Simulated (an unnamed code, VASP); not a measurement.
# AgBr: VASP beside the unnamed code, part 2 of 2

Wanted: the spread between two codes on one cell, functional and k mesh.

VASP 6.6.1 and the unnamed code.

So far: The starting structure; VASP: band structure, HSE03.

The database entry behind the starting cell differs from later determinations by our own check (about 0.6 % short of the room-temperature cell), so it need not match the best structure at ambient conditions.

## Step 3: unnamed code: band structure, HSE03

Level of this step: the unnamed code beside VASP: Kohn-Sham DFT, plane waves, HSE03 (unnamed code).

The unnamed code runs on its default PAW (the set named soft_2) files.

The same cell, functional, mesh and smearing now go to the unnamed code, which takes its cutoff from its data sets.

Input file input.yaml:

```yaml
crystal:
  lattice:
    - [0.0, 2.87015, 2.87015]
    - [2.87015, 0.0, 2.87015]
    - [2.87015, 2.87015, 0.0]
  atoms:
    - { symbol: Ag, position: [0.0, 0.0, 0.0] }
    - { symbol: Br, position: [0.5, 0.5, 0.5] }
hamiltonian:
  xc: { exchange: pbe, correlation: pbe, exx: { coeff: 0.25, omega: 0.3 } }
  pseudopotentials: { kind: paw }
kpoints:
  mp_grid: { grid: [4, 4, 4] }
  band_path:
    path:
      - [0.0, 0.0, 0.0]
      - [0.5, 0.0, 0.5]
      - [0.5, 0.2, 0.7]
      - [0.4, 0.35, 0.75]
      - [0.15, 0.15, 0.3]
      - [0.2, 0.2, 0.2]
      - [0.5, 0.5, 0.5]
      - [0.55, 0.4, 0.55]
      - [0.6, 0.25, 0.65]
      - [0.5, 0.25, 0.75]
      - [0.5, 0.5, 0.5]
      - [0.375, 0.375, 0.75]
      - [0.5, 0.0, 0.5]
    npoints: 1
scf:
  occupations: { method: gaussian, width: 0.02 }
  n_extra_bands: 7
output:
  forces: true
  stress: true
  eigenvalues: true
```

Started as:

```sh
> dft run input.yaml --threads 4 --pin off --max-ram 9216MiB --backend cpu --events-out ev --progress --plain --runs-dir out
```

Numbers of over 12 decimals in the logs are rounded to 6 here.

Output:

```text
Warning: output.stress: scf.convergence.dr2_threshold = 1e-7 eV (the SCF's general default) is looser than the 2e-10 eV advised for a printed stress (1e-10 eV for each atom of the cell: 2). What an SCF threshold leaves in a stress goes as its square root, and in the free energy as the threshold itself, and one threshold admits the most on a small cell: [figures from the program's tests cut] Set scf.convergence.dr2_threshold to 2e-10 eV or tighter. The threshold is an SCF's pass mark: one that does not reach it within its budget of iterations ends unconverged, or closes short of it on a stop that the run arms, and scf.convergence.dr2_threshold's page says what that costs each kind of run
Warning: output.stress: scf.exx.energy_threshold = 1e-6 eV is looser than the 2e-8 eV advised for a stress under a hybrid functional (1e-8 eV for each atom of the cell: 2). Every SCF of the exchange loop can meet its threshold on dr2 while the loop round them stops early: no threshold on dr2 bounds what that leaves in the stress. Set scf.exx.energy_threshold to 2e-8 eV or tighter. The threshold is the loop's pass mark: a loop that does not reach it within its budget of cycles ends unconverged, and scf.exx.energy_threshold's page has the law
scf.n_extra_bands = 7 over 13 filled bands (N_el = 26.0): the run solves 20 bands
Engine: dft, aarch64-unknown-linux-gnu
Pseudopotentials: kind: paw
Pseudopotential: Ag, paw, valence charge 19, recommended cutoff 420 eV (normal), Ag.paw
Pseudopotential: Br, paw, valence charge 7, recommended cutoff 420 eV (normal), Br.paw
Functional definition: unnamed
  parameter a_1 = 0.25
  parameter omega_1 = 0.3/angstrom
  exchange = pbe_x + (-a_1)*pbe_x_sr(omega_1) + a_1*exact_x_sr(omega_1)
  correlation = pbe_c
Crystal: 2 atoms, lattice volume = 47.287 Å³
Basis set: ecut = 420 eV, 941 PW (Γ), exchange–correlation on 60×60×60 points (8 copies of the dense FFT grid, shifted against one another)
Bands: 20, of which v1, the nominal top of the filled ones, is band 13 counted from 1 (12 counted from 0)
Symmetry: 48 space group operations
Space group: Fm-3m (ITA 225), of the structure as read, at distance tolerance 3.6e-5 Å
k-points: 8 of 64
Non-local potential: Ag, projectors of the file, l = 0: 3, l = 1: 2, l = 2: 2, l = 3: 1
Non-local potential: Br, projectors of the file, l = 0: 2, l = 1: 2, l = 2: 2
PAW form: soft (Blöchl's): semilocal exchange-correlation on the pseudo side does not see the compensation charge
PAW frozen core: Ag, regenerated for the run's functional, and the local potential with it (the file was generated under x = pbe(κ = 0.804, μ = 0.219515), c = pbe(β = 0.066725))
PAW frozen core: Br, regenerated for the run's functional, and the local potential with it (the file was generated under x = pbe(κ = 0.804, μ = 0.219515), c = pbe(β = 0.066725))
PAW one-centre angular grid: Ag, 590 points (default); XC on 96 Gauss nodes
PAW one-centre angular grid: Br, 110 points (default); XC on 64 Gauss nodes
Initial density: superposition of atomic densities (neutral atoms: chi_scale 0, normalization atom), corrected by the library's trained network
Initial wavefunctions: pseudopotential atomic-orbital guess
Functional: x = pbe(κ = 0.804, μ = 0.219515), c = pbe(β = 0.066725), warm-up for x = pbe(κ = 0.804, μ = 0.219515) + 0.25 (exact − pbe) at short range (hse, ω = 0.3 Å⁻¹), c = pbe(β = 0.066725)
SCF iter   1: F=—  HF=-10374.320890 eV  |F-HF|=—  |Δ(HF+E_count)|=         —  Δρ=1.43e-3  dr2=7.45e-4  ethr=1.77e-3  ⟨swp⟩=10.0  Hψ=758  notcnv=0
preconditioner: auto → none  [insulator: Δε(μ)=0.650 eV  Ē_g=13.310 eV  σ=0.020 eV  W_gap=1.00  n_scr=14 (ndim 8)  ℏωp=22.9 eV  f_vac=0.022  D(μ)=0.00/eV (n_scr^D=0)]
iter 2 solved again at ethr=2.35e-7 eV; its pass at ethr=2.87e-6 eV (dr2=6.10e-5 eV) is discarded
SCF iter   2: F=—  HF=-10374.320955 eV  |F-HF|=—  |Δ(HF+E_count)|=   6.53e-5  Δρ=4.11e-4  dr2=6.08e-5  ethr=2.35e-7  ⟨swp⟩=2.1  Hψ=728  notcnv=0  defer=1
SCF iter   3: F=-10374.320965 eV  HF=-10374.320961 eV  |F-HF|=3.80e-6  |Δ(HF+E_count)|=   5.60e-6  Δρ=1.92e-4  dr2=1.09e-5  ethr=2.34e-7  ⟨swp⟩=3.0  Hψ=313  notcnv=0
SCF 1 stopped early in 3 iterations: F = -10374.320965 eV  dr2 = 1.09e-5
  greatest PAW one-centre occupation: 1.000 electrons in one spin orbital (limit 2), on the Ag atom at site 0 (counted from 0), in its partial waves of l = 0
Initial density: handed on by an earlier stage of this run
Initial wavefunctions: those handed on with the density
Functional: x = pbe(κ = 0.804, μ = 0.219515) + 0.25 (exact − pbe) at short range (hse, ω = 0.3 Å⁻¹), c = pbe(β = 0.066725)
Exchange kernel: α = 0.2500, screened, ω = 0.3000 Å⁻¹, Wigner–Seitz truncation, v(0) = 502.4406 eV·Å³, q-mesh 4×4×4, nearest image of the exchange supercell L = 16.24 Å, pair-density grid 15×15×15, without the augmentation charges, whose exchange is taken in its separable form by FFT convolution over the k-point mesh (sized by the pseudopotential files, 24×24×24 at the most), smooth part of the exact exchange by density-matrix convolution
Frozen-core exchange: fock
SCF iter   1: F=—  HF=-10379.654826 eV  |F-HF|=—  |Δ(HF+E_count)|=         —  Δρ=9.16e-3  dr2=4.06e-2  ethr=4.19e-7  ⟨swp⟩=6.0  Hψ=750  notcnv=0
preconditioner: auto → none  [insulator: Δε(μ)=1.844 eV  Ē_g=15.061 eV  σ=0.020 eV  W_gap=1.00  n_scr=14 (ndim 8)  ℏωp=22.9 eV  f_vac=0.022  D(μ)=0.00/eV (n_scr^D=0)]
SCF iter   2: F=—  HF=-10379.644596 eV  |F-HF|=—  |Δ(HF+E_count)|=   1.02e-2  Δρ=3.84e-3  dr2=4.65e-3  ethr=4.19e-7  ⟨swp⟩=5.0  Hψ=550  notcnv=0
SCF iter   3: F=—  HF=-10379.649421 eV  |F-HF|=—  |Δ(HF+E_count)|=   4.83e-3  Δρ=1.99e-3  dr2=1.37e-3  ethr=4.19e-7  ⟨swp⟩=4.2  Hψ=487  notcnv=0
SCF iter   4: F=—  HF=-10379.649124 eV  |F-HF|=—  |Δ(HF+E_count)|=   2.98e-4  Δρ=7.85e-4  dr2=1.72e-4  ethr=4.19e-7  ⟨swp⟩=3.0  Hψ=339  notcnv=0
SCF iter   5: F=—  HF=-10379.649286 eV  |F-HF|=—  |Δ(HF+E_count)|=   1.62e-4  Δρ=3.19e-4  dr2=4.27e-5  ethr=4.19e-7  ⟨swp⟩=3.0  Hψ=319  notcnv=0
SCF iter   6: F=-10379.649274 eV  HF=-10379.649274 eV  |F-HF|=9.16e-8  |Δ(HF+E_count)|=   1.24e-5  Δρ=2.26e-5  dr2=1.45e-6  ethr=1.59e-7  ⟨swp⟩=3.0  Hψ=315  notcnv=0
SCF 2 stopped early in 6 iterations: F = -10379.649274 eV  dr2 = 1.45e-6
  greatest PAW one-centre occupation: 1.001 electrons in one spin orbital (limit 2), on the Ag atom at site 0 (counted from 0), in its partial waves of l = 1
hybrid outer 1: dexx = +7.172e-3 eV, tail = 1.72e-5 eV
Exchange kernel: α = 0.2500, screened, ω = 0.3000 Å⁻¹, Wigner–Seitz truncation, v(0) = 502.4406 eV·Å³, q-mesh 4×4×4, nearest image of the exchange supercell L = 16.24 Å, pair-density grid 15×15×15, without the augmentation charges, whose exchange is taken in its separable form by FFT convolution over the k-point mesh (sized by the pseudopotential files, 24×24×24 at the most), smooth part of the exact exchange by density-matrix convolution
Frozen-core exchange: fock
SCF iter   1: F=—  HF=-10379.649525 eV  |F-HF|=—  |Δ(HF+E_count)|=         —  Δρ=4.80e-5  dr2=3.44e-7  ethr=3.31e-7  ⟨swp⟩=4.0  Hψ=434  notcnv=0
preconditioner: auto → none  [insulator: Δε(μ)=1.827 eV  Ē_g=14.968 eV  σ=0.020 eV  W_gap=1.00  n_scr=14 (ndim 8)  ℏωp=22.9 eV  f_vac=0.026  D(μ)=0.00/eV (n_scr^D=0)]
SCF iter   2: F=—  HF=-10379.649526 eV  |F-HF|=—  |Δ(HF+E_count)|=   2.40e-8  Δρ=1.50e-5  dr2=3.97e-8  ethr=9.74e-10  ⟨swp⟩=3.5  Hψ=340  notcnv=0
SCF iter   3: F=-10379.649526 eV  HF=-10379.649526 eV  |F-HF|=5.47e-9  |Δ(HF+E_count)|=   1.77e-8  Δρ=4.28e-6  dr2=1.11e-8  ethr=1.37e-10  ⟨swp⟩=3.1  Hψ=329  notcnv=0  defer=1
SCF 3 converged in 3 iterations: F = -10379.649526 eV  dr2 = 1.11e-8
  Residual-converged pass: ⟨swp⟩=3.0  Hψ=309  notcnv=0  max |occ|·‖R‖ = 2.3e-6 eV (tolerance 2.4e-6 eV)  dr2=1.11e-8  dr2_onsite=6.17e-10  max |Δocc| = 0.0e0
hybrid outer 2: dexx = +1.971e-7 eV, tail = 3.46e-8 eV, Δε = 1.39e-3 eV (about 6.03e-5 eV left of the loop's levels)
NSCF: frozen V_eff on 13 k-points
hybrid SCF converged: 2 outer / 9 inner (+3 warm-up), last move |dexx| = 1.97e-7 eV, tail = 3.46e-8 eV
Stability not checked: this state was not tested for a lower state beside it, because the functional holds exact exchange (a hybrid, or Hartree-Fock), whose exchange loop this test does not read (fock_operator; see scf.lower_state_search)
Free energy (F): -10379.649526 eV
Frozen-core exchange: fock
Harris-Foulkes:  -10379.649526 eV  (|F-HF|=5.47e-9)
Internal energy: -10379.649526 eV  (E = F + TS)
E sigma→0 (E₀):  -10379.649526 eV
Fermi energy:    8.344792 eV
--- Per-component energies (eV) ---
  E_band       = -414.252285
  E_kinetic    = 663.013226
  E_local      = -3331.738437  (includes V_loc(G=0)·N_el)
  E_nonlocal   = 155.101776
  E_hartree    = 1462.259342
  E_xc         = -358.958309
  E_vxc        = -270.418594  (∫ρ·V_xc dr)
  E_exx        = -89.016154  (= α·E_x^exact, valence–valence)
  E_paw        = -6158.052724  (= ΣΔE_a)
  E_vpaw       = -376.700260  (= ΣTr[D̂ρ^β])
  E_aug_tail   = 0.000321  (compensation charges beyond the density's cutoff)
  E_ewald      = -2721.318514
  E_core_change = -0.940052  (= ΣΔE_core)
  E_smearing   = -0.000000  (= −TS)
  E_closure    = -0.000000  (closes the sum)
  Σ components = -10379.649526   (vs F -10379.649526, Δ=0.00e0)
--- Forces (eV/Å), atoms counted from 1 ---
  atom   1  Ag    -0.00000000    -0.00000000     0.00000000
  atom   2  Br     0.00000000    -0.00000000    -0.00000000
  max |Σ_I F_I| component: 2.04e-30 eV/Å
--- Stress (GPa, compression-positive) ---
        2.319516      -0.000000       0.000000
        0.000000       2.319516       0.000000
        0.000000      -0.000000       2.319516
  P = ⅓ Tr σ = 2.3195 GPa (23.195 kbar)
--- Band table (eV; the first three rows and the last of 8) ---
  k-point 0: bands = [... 9 lower, 4.1285, 5.6099, 5.6099, 5.6099, 9.2582, 18.5036, 18.5036, 18.5036, ... 3 higher]
  k-point 1: bands = [... 9 lower, 4.2720, 4.8492, 6.6604, 6.6604, 11.4437, 15.7975, 16.8952, 16.8952, ... 3 higher]
  k-point 2: bands = [... 9 lower, 4.4256, 4.9166, 7.4309, 7.4309, 12.1949, 15.3806, 15.3806, 15.5536, ... 3 higher]
  k-point 7: bands = [... 9 lower, 4.5351, 4.8102, 4.8102, 5.8151, 12.4351, 15.8421, 16.2352, 16.2352, ... 3 higher]
```

It took 16 s on 4 threads of Arm Neoverse V1, shared host; peak memory 0.71 GiB.

## Step 4: Comparison

Known differences besides the PAW data sets themselves: exact exchange at q = 0 is treated differently, which shows on coarse meshes; VASP keeps PBE cores, the unnamed code makes them for the functional; the data sets hold 26 valence electrons in the unnamed code (default PAW (the set named soft_2) files) and 18 in VASP; the cutoff is 420 eV in the unnamed code and 400 eV in VASP; VASP takes a coarser grid for exact exchange (PRECFOCK = Fast). Total energies have different zeros and are not compared.

Compared:

```tsv
quantity	unnamed code	VASP	difference
gap over the path points (eV)	1.827	1.803	+0.024
```

Levels at points of the path, from each program's valence-band top (eV; 4 filled, then empty):

```tsv
k (reciprocal lattice)	unnamed code	VASP
0.000 0.000 0.000	-3.30 -1.82 -1.82 -1.82 1.83 11.07 11.07	-3.28 -1.83 -1.83 -1.83 1.80 11.06 11.06
0.500 0.000 0.500	-2.90 -2.80 -2.78 -2.78 2.80 8.03 10.38	-2.88 -2.79 -2.79 -2.78 2.79 8.02 10.38
0.500 0.200 0.700	-2.90 -2.68 -2.60 -1.66 4.66 8.48 8.88	-2.87 -2.66 -2.59 -1.66 4.65 8.48 8.86
0.400 0.350 0.750	-2.95 -2.62 -2.32 -1.34 4.25 7.96 9.42	-2.92 -2.61 -2.31 -1.33 4.24 7.95 9.41
0.150 0.150 0.300	-3.14 -2.28 -1.83 -0.50 4.17 8.63 8.84	-3.11 -2.27 -1.83 -0.50 4.15 8.62 8.84
0.200 0.200 0.200	-3.21 -2.53 -1.04 -1.04 3.49 8.82 10.02	-3.18 -2.53 -1.04 -1.04 3.46 8.82 10.01
0.500 0.500 0.500	-3.00 -2.51 0.00 0.00 4.76 7.95 7.95	-2.98 -2.50 0.00 0.00 4.75 7.94 7.94
0.550 0.400 0.550	-3.00 -2.54 -0.78 -0.30 5.55 6.46 8.55	-2.98 -2.53 -0.78 -0.29 5.54 6.45 8.54
0.600 0.250 0.650	-2.95 -2.62 -2.32 -1.34 4.25 7.96 9.42	-2.92 -2.61 -2.31 -1.33 4.24 7.95 9.41
0.500 0.250 0.750	-2.90 -2.62 -2.62 -1.62 5.00 8.41 8.80	-2.87 -2.61 -2.61 -1.61 5.00 8.40 8.80
```

Among the levels compared (up to four filled and three empty ones at each point), filled levels agree within 24 meV and empty ones within 24 meV.

## Step 5: Results

```json
{
 "difference in gap over the path points (band structure, HSE03)": "0.024 eV"
}
```

The difference in gap over the path points is 0.024 eV (band structure, HSE03), within the 0.08 eV picked in this series as the mark of a large difference. How closely two codes agree says nothing of how well the functional describes the real material.

[Lines on the potential files, build, host, timing and source positions are cut from VASP's logs without a mark.]

[Logs are printed without paths, hosts, clocks, repeated set-up lines and the standing remarks that a program may print on its own settings, such as how far it seeks lower states.]

[Hosts, paths, dates, database ids (printed as entryN), source tags and the programs' standing remarks are cut or masked in the printed files.]
